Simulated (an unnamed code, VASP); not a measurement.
# BiClO in two plane-wave programs, part 2 of 2

Aim: how closely do two programs agree when they are given the same cell, functional and k mesh?

VASP 6.6.1 and the unnamed code.

So far: Starting point; VASP: band structure, r2SCANh with an exact-exchange share of 0.1.

## (3) the unnamed code: band structure, r2SCANh with an exact-exchange share of 0.1

Level of this step: the unnamed code beside VASP: Kohn-Sham DFT, plane waves, r2SCANh (unnamed code).

The unnamed code runs on its default PAW (the set named soft_2) files.

The same cell, functional, mesh and smearing now go to the unnamed code, which takes its cutoff from its data sets.

Contents of input.yaml:

```yaml
crystal:
  lattice:
    - [3.88551, 0.0, 0.0]
    - [0.0, 3.88551, 0.0]
    - [0.0, 0.0, 7.3489]
  atoms:
    - { symbol: Bi, position: [0.5, 0.0, 0.32904] }
    - { symbol: Bi, position: [0.0, 0.5, 0.67096] }
    - { symbol: Cl, position: [0.0, 0.5, 0.1472] }
    - { symbol: Cl, position: [0.5, 0.0, 0.8528] }
    - { symbol: O, position: [0.0, 0.0, 0.5] }
    - { symbol: O, position: [0.5, 0.5, 0.5] }
hamiltonian:
  xc: r2scanh
  pseudopotentials: { kind: paw }
kpoints:
  mp_grid: { grid: [4, 4, 2] }
  band_path:
    path:
      - [0.0, 0.0, 0.0]
      - [0.0, 0.4, 0.0]
      - [0.3, 0.5, 0.0]
      - [0.3, 0.3, 0.0]
      - [0.0, 0.0, 0.1]
      - [0.0, 0.0, 0.5]
      - [0.0, 0.4, 0.5]
      - [0.3, 0.5, 0.5]
      - [0.3, 0.3, 0.5]
      - [0.0, 0.5, 0.1]
      - [0.5, 0.5, 0.0]
      - [0.5, 0.5, 0.5]
    npoints: 1
scf:
  occupations: { method: gaussian, width: 0.02 }
  n_extra_bands: 9
output:
  forces: true
  stress: true
  eigenvalues: true
  write_density: true
  write_potential: true
  elf: true
  volumetric_format: npy
```

The run is started by

```sh
$ dft run input.yaml --threads 4 --pin off --max-ram 9216MiB --backend cpu --events-out ev --progress --plain --runs-dir out
```

Numbers of over 12 decimals in the logs are rounded to 6 here.

The program printed:

```text
Warning: output.stress: scf.convergence.dr2_threshold = 1e-7 eV (the SCF's general default) is looser than the 6e-10 eV advised for a printed stress (1e-10 eV for each atom of the cell: 6). What an SCF threshold leaves in a stress goes as its square root, and in the free energy as the threshold itself, and one threshold admits the most on a small cell: [figures from the program's tests cut] Set scf.convergence.dr2_threshold to 6e-10 eV or tighter. The threshold is an SCF's pass mark: one that does not reach it within its budget of iterations ends unconverged, or closes short of it on a stop that the run arms, and scf.convergence.dr2_threshold's page says what that costs each kind of run
Warning: output.stress: scf.exx.energy_threshold = 1e-6 eV is looser than the 6e-8 eV advised for a stress under a hybrid functional (1e-8 eV for each atom of the cell: 6). Every SCF of the exchange loop can meet its threshold on dr2 while the loop round them stops early: no threshold on dr2 bounds what that leaves in the stress. Set scf.exx.energy_threshold to 6e-8 eV or tighter. The threshold is the loop's pass mark: a loop that does not reach it within its budget of cycles ends unconverged, and scf.exx.energy_threshold's page has the law
scf.n_extra_bands = 9 over 28 filled bands (N_el = 56.0): the run solves 37 bands
Engine: dft, aarch64-unknown-linux-gnu
Pseudopotentials: kind: paw
Pseudopotential: Bi, paw, valence charge 15, recommended cutoff 500 eV (meta_gga), Bi.paw
Pseudopotential: Cl, paw, valence charge 7, recommended cutoff 500 eV (meta_gga), Cl.paw
Pseudopotential: O, paw, valence charge 6, recommended cutoff 500 eV (meta_gga), O.paw
Functional definition: r2SCANh
  parameter a = 0.1
  parameter k0 = 0.174
  parameter k1 = 0.065
  parameter a1 = 4.9479
  exchange = (1 - a)*r2scan_x(k0 = k0, k1 = k1, a1 = a1) + a*exact_x
  correlation = r2scan_c
Crystal: 6 atoms, lattice volume = 110.948 Å³
Basis set: ecut = 500 eV, 2787 PW (Γ), exchange–correlation on 120×120×216 points (64 copies of the dense FFT grid, shifted against one another)
Bands: 37, of which v1, the nominal top of the filled ones, is band 28 counted from 1 (27 counted from 0)
Symmetry: 16 space group operations
Space group: P4/nmm (ITA 129), of the structure as read, at distance tolerance 4.8e-5 Å
k-points: 12 of 32
Non-local potential: Bi, projectors of the file, l = 0: 2, l = 1: 2, l = 2: 2, l = 3: 2
Non-local potential: Cl, projectors of the file, l = 0: 2, l = 1: 2, l = 2: 2
Non-local potential: O, projectors of the file, l = 0: 2, l = 1: 2, l = 2: 1
PAW form: soft (Blöchl's): semilocal exchange-correlation on the pseudo side does not see the compensation charge
PAW frozen core: Bi, regenerated for the run's functional, and the local potential with it (the file was generated under x = pbe(κ = 0.804, μ = 0.219515), c = pbe(β = 0.066725))
PAW frozen core: Cl, regenerated for the run's functional, and the local potential with it (the file was generated under x = pbe(κ = 0.804, μ = 0.219515), c = pbe(β = 0.066725))
PAW frozen core: O, regenerated for the run's functional, and the local potential with it (the file was generated under x = pbe(κ = 0.804, μ = 0.219515), c = pbe(β = 0.066725))
PAW one-centre angular grid: Bi, 590 points (default); XC on 160 Gauss nodes
PAW one-centre angular grid: Cl, 302 points (default); XC on 160 Gauss nodes
PAW one-centre angular grid: O, 302 points (default); XC on 160 Gauss nodes
Initial density: superposition of atomic densities (neutral atoms: chi_scale 0, normalization atom), corrected by the library's trained network
Initial wavefunctions: pseudopotential atomic-orbital guess
Functional: x = r2scan, c = r2scan; τ floored in thin density (d = 2e-4 eV/Å³), warm-up for x = 0.9 r2scan + 0.1 exact, c = r2scan; τ floored in thin density (d = 2e-4 eV/Å³)
SCF iter   1: F=—  HF=-28129.503476 eV  |F-HF|=—  |Δ(HF+E_count)|=         —  Δρ=7.38e-3  dr2=5.98e-2  dr2_τ=1.28e-1  ethr=1.77e-3  ⟨swp⟩=14.4  Hψ=2176  notcnv=0
preconditioner: auto → none  [insulator: Δε(μ)=3.137 eV  Ē_g=19.275 eV  σ=0.020 eV  W_gap=1.00  n_scr=28 (ndim 8)  ℏωp=26.4 eV  f_vac=0.007  D(μ)=0.00/eV (n_scr^D=0)]
SCF iter   2: F=—  HF=-28129.584739 eV  |F-HF|=—  |Δ(HF+E_count)|=   8.13e-2  Δρ=5.81e-3  dr2=2.81e-2  dr2_τ=4.53e-3  ethr=1.07e-4  ⟨swp⟩=6.2  Hψ=1280  notcnv=0  defer=3
SCF iter   3: F=—  HF=-28129.582287 eV  |F-HF|=—  |Δ(HF+E_count)|=   2.45e-3  Δρ=2.76e-3  dr2=1.12e-2  dr2_τ=5.60e-4  ethr=5.01e-5  ⟨swp⟩=4.8  Hψ=1152  notcnv=0  defer=3
SCF iter   4: F=—  HF=-28129.581137 eV  |F-HF|=—  |Δ(HF+E_count)|=   1.15e-3  Δρ=1.20e-3  dr2=1.39e-3  dr2_τ=4.58e-5  ethr=1.99e-5  ⟨swp⟩=3.9  Hψ=1011  notcnv=0  defer=3
iter 5 solved again at ethr=1.17e-7 eV; its pass at ethr=2.48e-6 eV (dr2=6.53e-5 eV) is discarded
SCF iter   5: F=-28129.581085 eV  HF=-28129.581094 eV  |F-HF|=8.83e-6  |Δ(HF+E_count)|=   4.32e-5  Δρ=3.08e-4  dr2=6.89e-5  dr2_τ=8.79e-6  ethr=1.17e-7  ⟨swp⟩=3.3  Hψ=1852  notcnv=0
SCF 1 stopped early in 5 iterations: F = -28129.581085 eV  dr2 = 6.89e-5
  greatest PAW one-centre occupation: 0.990 electrons in one spin orbital (limit 2), on the Bi atom at site 1 (counted from 0), in its partial waves of l = 2
Initial density: handed on by an earlier stage of this run
Initial wavefunctions: those handed on with the density
Functional: x = 0.9 r2scan + 0.1 exact, c = r2scan; τ floored in thin density (d = 2e-4 eV/Å³)
Frozen-core exchange: fock
SCF iter   1: F=—  HF=-28126.884348 eV  |F-HF|=—  |Δ(HF+E_count)|=         —  Δρ=2.22e-3  dr2=6.22e-3  dr2_τ=1.54e-4  ethr=1.23e-6  ⟨swp⟩=8.1  Hψ=2030  notcnv=0
preconditioner: auto → none  [insulator: Δε(μ)=3.757 eV  Ē_g=20.322 eV  σ=0.020 eV  W_gap=1.00  n_scr=28 (ndim 8)  ℏωp=26.4 eV  f_vac=0.008  D(μ)=0.00/eV (n_scr^D=0)]
SCF iter   2: F=—  HF=-28126.883260 eV  |F-HF|=—  |Δ(HF+E_count)|=   1.09e-3  Δρ=6.78e-4  dr2=4.64e-4  dr2_τ=4.42e-5  ethr=1.23e-6  ⟨swp⟩=4.0  Hψ=1378  notcnv=0
SCF iter   3: F=—  HF=-28126.884386 eV  |F-HF|=—  |Δ(HF+E_count)|=   1.13e-3  Δρ=2.66e-4  dr2=5.05e-5  dr2_τ=3.15e-6  ethr=6.91e-7  ⟨swp⟩=3.0  Hψ=806  notcnv=0
SCF iter   4: F=—  HF=-28126.884398 eV  |F-HF|=—  |Δ(HF+E_count)|=   1.23e-5  Δρ=1.15e-4  dr2=9.93e-6  dr2_τ=6.94e-7  ethr=8.50e-8  ⟨swp⟩=3.2  Hψ=949  notcnv=0
SCF iter   5: F=—  HF=-28126.884403 eV  |F-HF|=—  |Δ(HF+E_count)|=   5.00e-6  Δρ=1.46e-5  dr2=1.98e-6  dr2_τ=2.27e-8  ethr=1.26e-8  ⟨swp⟩=3.2  Hψ=1001  notcnv=0
SCF iter   6: F=—  HF=-28126.884418 eV  |F-HF|=—  |Δ(HF+E_count)|=   1.51e-5  Δρ=5.28e-5  dr2=3.35e-6  dr2_τ=2.39e-7  ethr=3.04e-10  ⟨swp⟩=5.0  Hψ=1660  notcnv=0  defer=3
SCF iter   7: F=-28126.884417 eV  HF=-28126.884417 eV  |F-HF|=1.35e-8  |Δ(HF+E_count)|=   7.76e-7  Δρ=3.82e-6  dr2=5.37e-8  dr2_τ=1.36e-9  ethr=3.04e-10  ⟨swp⟩=4.0  Hψ=1123  notcnv=0
SCF 2 converged in 7 iterations: F = -28126.884417 eV  dr2 = 5.37e-8
  Residual-converged pass: ⟨swp⟩=3.0  Hψ=1014  notcnv=0  max |occ|·‖R‖ = 6.4e-6 eV (tolerance 6.7e-6 eV)  dr2=5.32e-8  dr2_τ=1.34e-9  dr2_onsite=1.11e-9  max |Δocc| = 0.0e0
hybrid outer 1: dexx = +1.061e-3 eV, tail = 9.82e-7 eV
Frozen-core exchange: fock
SCF iter   1: F=—  HF=-28126.884393 eV  |F-HF|=—  |Δ(HF+E_count)|=         —  Δρ=6.67e-6  dr2=3.76e-8  dr2_τ=2.83e-9  ethr=8.77e-9  ⟨swp⟩=5.8  Hψ=1032  notcnv=0
preconditioner: auto → none  [insulator: Δε(μ)=3.749 eV  Ē_g=20.330 eV  σ=0.020 eV  W_gap=1.00  n_scr=28 (ndim 8)  ℏωp=26.4 eV  f_vac=0.009  D(μ)=0.00/eV (n_scr^D=0)]
SCF iter   2: F=—  HF=-28126.884393 eV  |F-HF|=—  |Δ(HF+E_count)|=   1.76e-8  Δρ=2.37e-6  dr2=4.02e-9  dr2_τ=7.50e-10  ethr=5.51e-11  ⟨swp⟩=4.0  Hψ=1216  notcnv=0
SCF iter   3: F=-28126.884393 eV  HF=-28126.884393 eV  |F-HF|=2.69e-10  |Δ(HF+E_count)|=   7.39e-9  Δρ=1.10e-6  dr2=9.69e-10  dr2_τ=1.04e-10  ethr=5.84e-12  ⟨swp⟩=3.9  Hψ=1085  notcnv=0  defer=2
SCF 3 converged in 3 iterations: F = -28126.884393 eV  dr2 = 9.69e-10
  Residual-converged pass: ⟨swp⟩=3.3  Hψ=1045  notcnv=0  max |occ|·‖R‖ = 7.4e-7 eV (tolerance 7.7e-7 eV)  dr2=9.69e-10  dr2_τ=1.04e-10  dr2_onsite=1.03e-10  max |Δocc| = 0.0e0
hybrid outer 2: dexx = +7.542e-9 eV, tail = 2.39e-9 eV, Δε = 5.56e-4 eV (about 3.51e-5 eV left of the loop's levels), ΔF = 1.09e-3 eV/Å (tail 2.85e-4)
NSCF: frozen V_eff on 12 k-points
hybrid SCF converged: 2 outer / 10 inner (+5 warm-up), last move |dexx| = 7.54e-9 eV, tail = 2.39e-9 eV
Stability not checked: this state was not tested for a lower state beside it, because the functional holds exact exchange (a hybrid, or Hartree-Fock), whose exchange loop this test does not read (fock_operator; see scf.lower_state_search)
Free energy (F): -28126.884393 eV
Frozen-core exchange: fock
Harris-Foulkes:  -28126.884393 eV  (|F-HF|=2.69e-10)
Internal energy: -28126.884393 eV  (E = F + TS)
E sigma→0 (E₀):  -28126.884393 eV
Fermi energy:    9.037787 eV
--- Per-component energies (eV) ---
  E_band       = -278.114393
  E_kinetic    = 1275.394900
  E_local      = -4727.616113  (includes V_loc(G=0)·N_el)
  E_nonlocal   = 1283.729328
  E_hartree    = 1669.094941
  E_xc         = -582.369092
  E_vxc        = -720.336117  (∫ρ·V_xc dr)
  E_exx        = -64.995399  (= α·E_x^exact, valence–valence)
  E_paw        = -23020.467982  (= ΣΔE_a)
  E_vpaw       = -639.098153  (= ΣTr[D̂ρ^β])
  E_aug_tail   = 0.001220  (compensation charges beyond the density's cutoff)
  E_vtau       = 41.610139  (kinetic-family band-sum trace: ∫τ·v_τ [+ j·A + Jᵃ·Aᵃ] dr)
  E_ewald      = -3960.893269
  E_core_change = 1.237071  (= ΣΔE_core)
  E_smearing   = -0.000000  (= −TS)
  E_closure    = 0.000000  (closes the sum)
  Σ components = -28126.884393   (vs F -28126.884393, Δ=0.00e0)
--- Forces (eV/Å), atoms counted from 1 ---
  atom   1  Bi     0.00000000     0.00000000     0.21184312
  atom   2  Bi     0.00000000     0.00000000    -0.21184312
  atom   3  Cl    -0.00000000     0.00000000     0.06461059
  atom   4  Cl    -0.00000000     0.00000000    -0.06461059
  atom   5  O      0.00000000     0.00000000     0.00000000
  atom   6  O      0.00000000     0.00000000     0.00000000
  max |Σ_I F_I| component: 4.52e-26 eV/Å
--- Stress (GPa, compression-positive) ---
        0.298854       0.000000       0.000000
        0.000000       0.298854       0.000000
        0.000000       0.000000       0.435093
  P = ⅓ Tr σ = 0.3443 GPa (3.443 kbar)
--- Band table (eV; the first three rows and the last of 12) ---
  k-point 0: bands = [... 24 lower, 6.0112, 6.0112, 6.1495, 6.4569, 11.4626, 12.1395, 13.7906, 13.7906, ... 5 higher]
  k-point 1: bands = [... 24 lower, 6.2993, 6.2993, 6.7642, 6.7738, 10.9121, 11.4027, 13.8154, 13.8154, ... 5 higher]
  k-point 2: bands = [... 24 lower, 6.0438, 6.5549, 6.8593, 6.8757, 12.7710, 13.1125, 13.2431, 13.4650, ... 5 higher]
  k-point 11: bands = [... 24 lower, 5.6564, 5.6564, 6.3737, 6.3737, 12.8904, 12.8904, 14.6073, 14.6073, ... 5 higher]
```

Wall time 90 s (4 threads of Arm Neoverse V1, shared host); peak memory 2 GiB; 5.4 min of CPU time.

## (4) Comparison

Known differences besides the potentials themselves: exact exchange at q = 0 is treated differently, which shows on coarse meshes; VASP keeps PBE cores, the unnamed code makes them for the functional; the cutoff is 500 eV in the unnamed code and 520 eV in VASP; VASP takes a coarser grid for exact exchange (PRECFOCK = Fast). Total energies have different zeros and are not compared.

Both answers:

```tsv
quantity	unnamed code	VASP	difference
gap over the path points (eV)	3.649	3.643	+0.006
```

Forces (eV/Å; atoms numbered as in POSCAR):

```tsv
atom	unnamed code x, y, z	VASP x, y, z
Bi1	0.000, 0.000, 0.212	0.000, 0.000, 0.102
Bi2	0.000, 0.000, -0.212	0.000, 0.000, -0.102
Cl3	0.000, 0.000, 0.065	0.000, 0.000, 0.057
Cl4	0.000, 0.000, -0.065	0.000, 0.000, -0.057
O5	0.000, 0.000, 0.000	0.000, 0.000, 0.000
O6	0.000, 0.000, 0.000	0.000, 0.000, 0.000
```

Levels at points of the path, from each program's valence-band top (eV; 4 filled, then empty):

```tsv
k (reciprocal lattice)	unnamed code	VASP
0.000 0.000 0.000	-1.25 -1.25 -1.11 -0.81 4.20 4.88 6.53	-1.25 -1.25 -1.11 -0.81 4.18 4.86 6.53
0.000 0.400 0.000	-1.18 -0.87 -0.16 -0.12 5.60 6.06 6.16	-1.18 -0.87 -0.15 -0.12 5.60 6.07 6.16
0.300 0.500 0.000	-1.22 -1.22 -0.85 -0.85 5.59 5.59 6.82	-1.22 -1.22 -0.85 -0.85 5.59 5.59 6.81
0.300 0.300 0.000	-1.04 -1.02 -0.96 -0.55 5.17 6.32 6.33	-1.04 -1.02 -0.96 -0.55 5.16 6.32 6.33
0.000 0.000 0.100	-1.22 -1.22 -1.07 -0.76 4.14 4.81 6.53	-1.22 -1.22 -1.07 -0.76 4.13 4.79 6.53
0.000 0.000 0.500	-0.96 -0.96 -0.50 -0.49 3.65 4.14 6.55	-0.96 -0.96 -0.50 -0.49 3.64 4.11 6.55
0.000 0.400 0.500	-0.92 -0.86 -0.40 0.00 5.57 5.83 6.41	-0.92 -0.86 -0.40 0.00 5.58 5.83 6.41
0.300 0.500 0.500	-1.19 -1.19 -0.99 -0.99 5.29 5.29 7.19	-1.19 -1.19 -0.99 -0.99 5.29 5.29 7.18
0.300 0.300 0.500	-1.24 -1.09 -0.91 -0.44 4.47 6.34 6.45	-1.23 -1.08 -0.91 -0.44 4.47 6.33 6.45
0.000 0.500 0.100	-1.09 -1.09 -0.10 -0.10 5.73 5.73 6.40	-1.09 -1.09 -0.10 -0.10 5.74 5.74 6.41
```

The forces differ by 37 meV/Å r.m.s., which is 94.5 % of the r.m.s. force of 0.04 eV/Å (both taken over all components). Among the levels compared at these points, filled levels agree within 13 meV and empty ones within 26 meV.

## (5) Further runs

Further runs change the set-up of one program: the unnamed code's method, potentials or start, or VASP's data sets, cutoff or form of LDA. The table gives the unnamed code less VASP for each quantity, since a change that brings one quantity closer may part another.

```tsv
run	r.m.s. force difference (meV/Å)	gap over the path points (eV)
as above	37	0.0063
cores kept as stored	35	0.0083
The unnamed code's larger PAW set (cutoff 900 eV)	36	0.013
```

Wall times of the further runs, in the table's order: the unnamed code 89 s and the unnamed code 6.2 min, on 4 threads of Arm Neoverse V1, shared host.

## (6) Outcome

| Property | Result |
| --- | --- |
| r.m.s. force difference (band structure, r2SCANh with an exact-exchange share of 0.1) | 37 meV/Å |

**Reading.** The r.m.s. force difference is 37 meV/Å (band structure, r2SCANh with an exact-exchange share of 0.1), beyond the 12 meV/Å picked in this series as the mark of a large difference. Band structure, r2SCANh with an exact-exchange share of 0.1, cores kept as stored: the difference in gap over the path points goes from 0.0063 to 0.0083 eV. Band structure, r2SCANh with an exact-exchange share of 0.1, the unnamed code's larger PAW set (cutoff 900 eV): the difference in gap over the path points goes from 0.0063 to 0.013 eV. 1 further run of this series is not shown here. Such differences can come from data sets, numerical settings and the points named under the comparisons, not from the functional's error against experiment.

[Lines on the potential files, build, host, timing and source positions are cut from VASP's logs without a mark.]

[Logs are printed without paths, hosts, clocks, repeated set-up lines and the standing remarks that a program may print on its own settings, such as how far it seeks lower states.]

[Hosts, paths, dates, database ids (printed as entryN), source tags and the programs' standing remarks are cut or masked in the printed files.]
